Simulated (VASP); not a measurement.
# CrCl3 (R-3) in VASP: relaxation of the atoms with PBEsol+U

Aim: the relaxation of the atoms of CrCl3 with PBEsol+U.

Program: VASP 6.6.1. These are calculated values, not measurements. Logs are shortened: lines on timing, memory, paths and dates and some standing lists are left out, and cuts for length are marked.

**1. The cell of the first run**

It takes space group R-3 (No. 148, trigonal). Conventional cell: a = 5.996 Å, b = 5.996 Å, c = 17.885 Å, α = 90.00°, β = 90.00°, γ = 120.00°. Within 3.1 Å of Cr (site symmetry 3) lie 6 Cl at 2.35 Å. Within 3.2 Å of Cl (site symmetry 1) lie 2 Cr at 2.35 Å and 1 Cl at 3.18 Å.

**2. Relaxation of the atoms, PBEsol+U, collinear spin, ferromagnetic start**

Contents of INCAR:

```
  PREC = Accurate
  ENCUT = 520
  EDIFF = 1E-7
  ISMEAR = -1
  SIGMA = 0.01
  LREAL = F
  LASPH = T
  NELM = 150
  ALGO = Normal
  ISIF = 2
  LWAVE = F
  LCHARG = F
  ISPIN = 2
  MAGMOM = 3 3 0 0 0 0 0 0
  LORBIT = 11
  LMAXMIX = 4
  LDAU = T
  LDAUTYPE = 2
  LDAUL = 2 -1
  LDAUU = 3.5 0
  LDAUJ = 0 0
  LDAUPRINT = 1
  GGA = PS
  IBRION = 2
  NSW = 60
  EDIFFG = -0.03
  KPAR = 4
```

Contents of KPOINTS:

```
regular mesh
0
Gamma
  3 3 3
```

Contents of POSCAR:

```
CrCl3
1.0
    2.9980550308      1.7309278791      5.9617363935
   -2.9980550308      1.7309278791      5.9617363935
    0.0000000000     -3.4618557582      5.9617363935
Cr Cl
2 6
Direct
    0.3334694100      0.3334694100      0.3334694100
    0.6665305900      0.6665305900      0.6665305900
    0.9256246800      0.2810078000      0.5693459200
    0.4306540800      0.0743753200      0.7189922000
    0.0743753200      0.7189922000      0.4306540800
    0.2810078000      0.5693459200      0.9256246800
    0.7189922000      0.4306540800      0.0743753200
    0.5693459200      0.9256246800      0.2810078000
```

Potentials or basis: VASP PAW PBE potentials, release 64 (Cr_pv, Cl).

On the command line:

```sh
cat potpaw_PBE.64/Cr_pv/POTCAR potpaw_PBE.64/Cl/POTCAR > POTCAR
mpirun -np 4 vasp_std > vasp.out
```

OUTCAR:

```text
PREC = Accurate
   ENCUT = 520
   EDIFF = 1E-7
   ISMEAR = -1
   LREAL = F
   LASPH = T
   NELM = 150
   ISIF = 2
   ISPIN = 2
   LORBIT = 11
   GGA = PS
   IBRION = 2
   NSW = 60
   EDIFFG = -0.03

 ion  position               nearest neighbor table
   1  0.333  0.333  0.333-   5 2.35   4 2.35   7 2.35   8 2.35   3 2.35   6 2.35
   2  0.667  0.667  0.667-   3 2.35   8 2.35   6 2.35   4 2.35   5 2.35   7 2.35
   3  0.926  0.281  0.569-   2 2.35   1 2.35
   4  0.431  0.074  0.719-   1 2.35   2 2.35
   5  0.074  0.719  0.431-   1 2.35   2 2.35
   6  0.281  0.569  0.926-   2 2.35   1 2.35
   7  0.719  0.431  0.074-   1 2.35   2 2.35
   8  0.569  0.926  0.281-   2 2.35   1 2.35

  LATTYP: Found a trigonal (rhomboedric) cell.
 ALAT       =     6.8939644702
 COS(alpha) =     0.6217568126

  Lattice vectors:

 A1 = (   2.9980550308,   1.7309278791,   5.9617363935)
 A2 = (  -2.9980550308,   1.7309278791,   5.9617363935)
 A3 = (   0.0000000000,  -3.4618557582,   5.9617363935)

Analysis of symmetry for initial positions (statically):
=====================================================================
 Subroutine PRICEL returns:
 Original cell was already a primitive cell.

 Routine SETGRP: Setting up the symmetry group for a
 trigonal (rhombohedral) supercell.

 Subroutine GETGRP returns: Found  6 space group operations
 (whereof  6 operations were pure point group operations)
 out of a pool of 12 trial point group operations.

The static configuration has the point symmetry S_6 .

Analysis of symmetry for dynamics (positions and initial velocities):
=====================================================================
 Subroutine PRICEL returns:
 Original cell was already a primitive cell.

 Routine SETGRP: Setting up the symmetry group for a
 trigonal (rhombohedral) supercell.

 Subroutine GETGRP returns: Found  6 space group operations
 (whereof  6 operations were pure point group operations)
 out of a pool of 12 trial point group operations.

The dynamic configuration has the point symmetry S_6 .

Analysis of structural, dynamic, and magnetic symmetry:
=====================================================================
 Subroutine PRICEL returns:
 Original cell was already a primitive cell.

 Routine SETGRP: Setting up the symmetry group for a
 trigonal (rhombohedral) supercell.

[... 261 lines left out ...]
  ---------------------------------------------------
  ext. energy  EPLUGINS =         0.00000000
  ---------------------------------------------------
  free energy    TOTEN  =       -37.32654878 eV

  energy without entropy =      -37.32654878  energy(sigma->0) =      -37.32654878

 E-fermi :   1.1142     XC(G=0):  -8.9385

 val. band max:        0.8618082374   @ k =   0.3333  -0.0000   0.0000
 cond. band min:       3.4487368372   @ k =  -0.3333   0.3333   0.0000
 fundamental gap:      2.5869285999
 Fermi energy:         1.1142248347

 spin component 1

 k-point     1 :       0.0000    0.0000    0.0000
  band No.  band energies     occupation
      1     -42.5988      1.00000
      2     -42.5988      1.00000
      3     -42.5933      1.00000
      4     -42.5893      1.00000
      5     -42.5841      1.00000
      6     -42.5841      1.00000
[... 259 lines left out ...]
     41       6.9972      0.00000
     42       6.9976      0.00000
 Fermi energy:         1.1142248347

 spin component 2

 k-point     1 :       0.0000    0.0000    0.0000
  band No.  band energies     occupation
      1     -39.5409      1.00000
      2     -39.5409      1.00000
      3     -39.5299      1.00000
      4     -39.5244      1.00000
      5     -39.5227      1.00000
      6     -39.5227      1.00000
[... 259 lines left out ...]
     41       9.2503      0.00000
     42      10.0387      0.00000

------------------------ aborting loop because EDIFF is reached ----------------------------------------

  FORCE on cell =-STRESS in cart. coord.  units (eV):
  Direction    XX          YY          ZZ          XY          YZ          ZX
  --------------------------------------------------------------------------------------
  -------------------------------------------------------------------------------------
  Total        0.1265001      0.1265001      0.3247959     -0.0000001      0.0000000      0.0000000
  in kB        1.0918399      1.0918399      2.8033575     -0.0000009      0.0000000      0.0000000
  external PRESSURE =       1.6623457 kB  Pullay stress =       0.0000000 kB

 VOLUME and BASIS-vectors are now :
 -----------------------------------------------------------------------------
  energy-cutoff  :      520.00
  volume of cell :      185.63
      direct lattice vectors                 reciprocal lattice vectors
     2.998055031  1.730927879  5.961736393     0.166774791  0.096287470  0.055912122
    -2.998055031  1.730927879  5.961736393    -0.166774791  0.096287470  0.055912122
     0.000000000 -3.461855758  5.961736393     0.000000000 -0.192574941  0.055912122

 POSITION                                       TOTAL-FORCE (eV/Angst)
 -----------------------------------------------------------------------------------
      0.00000      0.00000      5.96361         0.000000      0.000000     -0.004378
      0.00000      0.00000     11.92160         0.000000      0.000000      0.004378
      1.93327      0.11673     10.58689         0.007151     -0.011946     -0.008795
      1.06772     -1.61590      7.29832        -0.006771     -0.012166      0.008795
     -1.93327     -0.11673      7.29832        -0.007151      0.011946      0.008795
     -0.86555     -1.73262     10.58689        -0.013921     -0.000219     -0.008795
      0.86555      1.73262      7.29832         0.013921      0.000219      0.008795
     -1.06772      1.61590     10.58689         0.006771      0.012166     -0.008795
 -----------------------------------------------------------------------------------
    total drift:                                0.000000      0.000000     -0.000000

  FREE ENERGIE OF THE ION-ELECTRON SYSTEM (eV)
  ---------------------------------------------------
  free  energy   TOTEN  =       -37.3265487819 eV

  energy  without entropy=      -37.3265487819  energy(sigma->0) =      -37.32654878

 reached required accuracy - stopping structural energy minimisation

 total charge

# of ion       s       p       d       tot
------------------------------------------
    1        0.273   6.284   3.956  10.513
    2        0.273   6.284   3.956  10.513
    3        1.594   3.502   0.000   5.096
    4        1.594   3.502   0.000   5.096
    5        1.594   3.502   0.000   5.096
    6        1.594   3.502   0.000   5.096
    7        1.594   3.502   0.000   5.096
    8        1.594   3.502   0.000   5.096
--------------------------------------------------
tot         10.107  33.580   7.911  51.599

 magnetization (x)

# of ion       s       p       d       tot
------------------------------------------
    1        0.026   0.032   2.978   3.036
    2        0.026   0.032   2.978   3.036
    3       -0.001  -0.056   0.000  -0.057
    4       -0.001  -0.056   0.000  -0.057
    5       -0.001  -0.056   0.000  -0.057
    6       -0.001  -0.056   0.000  -0.057
    7       -0.001  -0.056   0.000  -0.057
    8       -0.001  -0.056   0.000  -0.057
--------------------------------------------------
tot          0.044  -0.270   5.955   5.729
```

It took 2.1 min on 4 MPI ranks of Intel Xeon Platinum 8259CL at 2.50GHz (Skylake/Cascade Lake), shared host; peak memory 0.55 GiB.

Results:

| Item | Value |
| --- | --- |
| Free energy | -37.3265 eV |
| Energy gained by relaxing | 0.0 meV/atom |
| Ionic steps | 2 |
| Pressure after relaxing | 0.2 GPa |
| Largest force after relaxing | 0.016 eV/Å |
| Band gap on the k mesh | 2.59 eV (least direct gap 2.60 eV) |
| Net moment | 6.00 μB per cell |
| Site moments | Cr +3.04; Cl -0.06 μB |
| Valence electrons inside the program's atomic spheres | Cr 10.51; Cl 5.10 |

Forces on the atoms (eV/Å):
```
Cr   0.000  0.000 -0.004
Cr   0.000  0.000  0.004
Cl   0.007 -0.012 -0.009
Cl  -0.007 -0.012  0.009
Cl  -0.007  0.012  0.009
Cl  -0.014  0.000 -0.009
Cl   0.014  0.000  0.009
Cl   0.007  0.012 -0.009
```

Stress tensor (GPa, compression positive):
```
0.11 0.00 0.00
0.00 0.11 0.00
0.00 0.00 0.28
```

Step by step:
| step | energy change (eV) | largest force (eV/Å) | pressure (GPa) |
| --- | --- | --- | --- |
| 1 | 0.0000 | 0.0312 | 0.23 |
| 2 | -0.0002 | 0.0165 | 0.17 |

Final structure:
```
Cr Cl
1.0
     2.99806    1.73093    5.96174
    -2.99806    1.73093    5.96174
     0.00000   -3.46186    5.96174
Cr Cl
2 6
Direct
  0.33344 0.33344 0.33344
  0.66656 0.66656 0.66656
  0.92559 0.28075 0.56946
  0.43054 0.07441 0.71925
  0.07441 0.71925 0.43054
  0.28075 0.56946 0.92559
  0.71925 0.43054 0.07441
  0.56946 0.92559 0.28075
```

Levels at points of the mesh, in eV from the valence-band top:
Spin up:
```tsv
k point	band 32	band 33	band 34	band 35	band 36	band 37	band 38	band 39	band 40	band 41
(0.00, 0.00, 0.00)	-0.40	-0.33	-0.33	-0.11	-0.11	2.73	2.73	2.90	2.90	6.14
```
Spin down:
| k point | band 28 | band 29 | band 30 | band 31 | band 32 | band 33 |
| --- | --- | --- | --- | --- | --- | --- |
| (0.00, 0.00, 0.00) | -0.44 | -0.34 | -0.34 | 4.10 | 4.10 | 4.20 |

Eigenvalues of the final occupation matrices:
```
    site  spin  trace               eigenvalues
site 1 d     1   3.48  0.34 0.34 0.93 0.93 0.93
site 1 d     2   0.50  0.04 0.04 0.04 0.19 0.19
site 2 d     1   3.48  0.34 0.34 0.93 0.93 0.93
site 2 d     2   0.50  0.04 0.04 0.04 0.19 0.19
```

Caveat: the PAW data sets were made with another functional, which shifts forces and pressure a little; an odd mesh through Γ misses points on the zone boundary, where band edges can lie; only a ferromagnetic start was run, and an antiferromagnetic order may lie lower in energy.
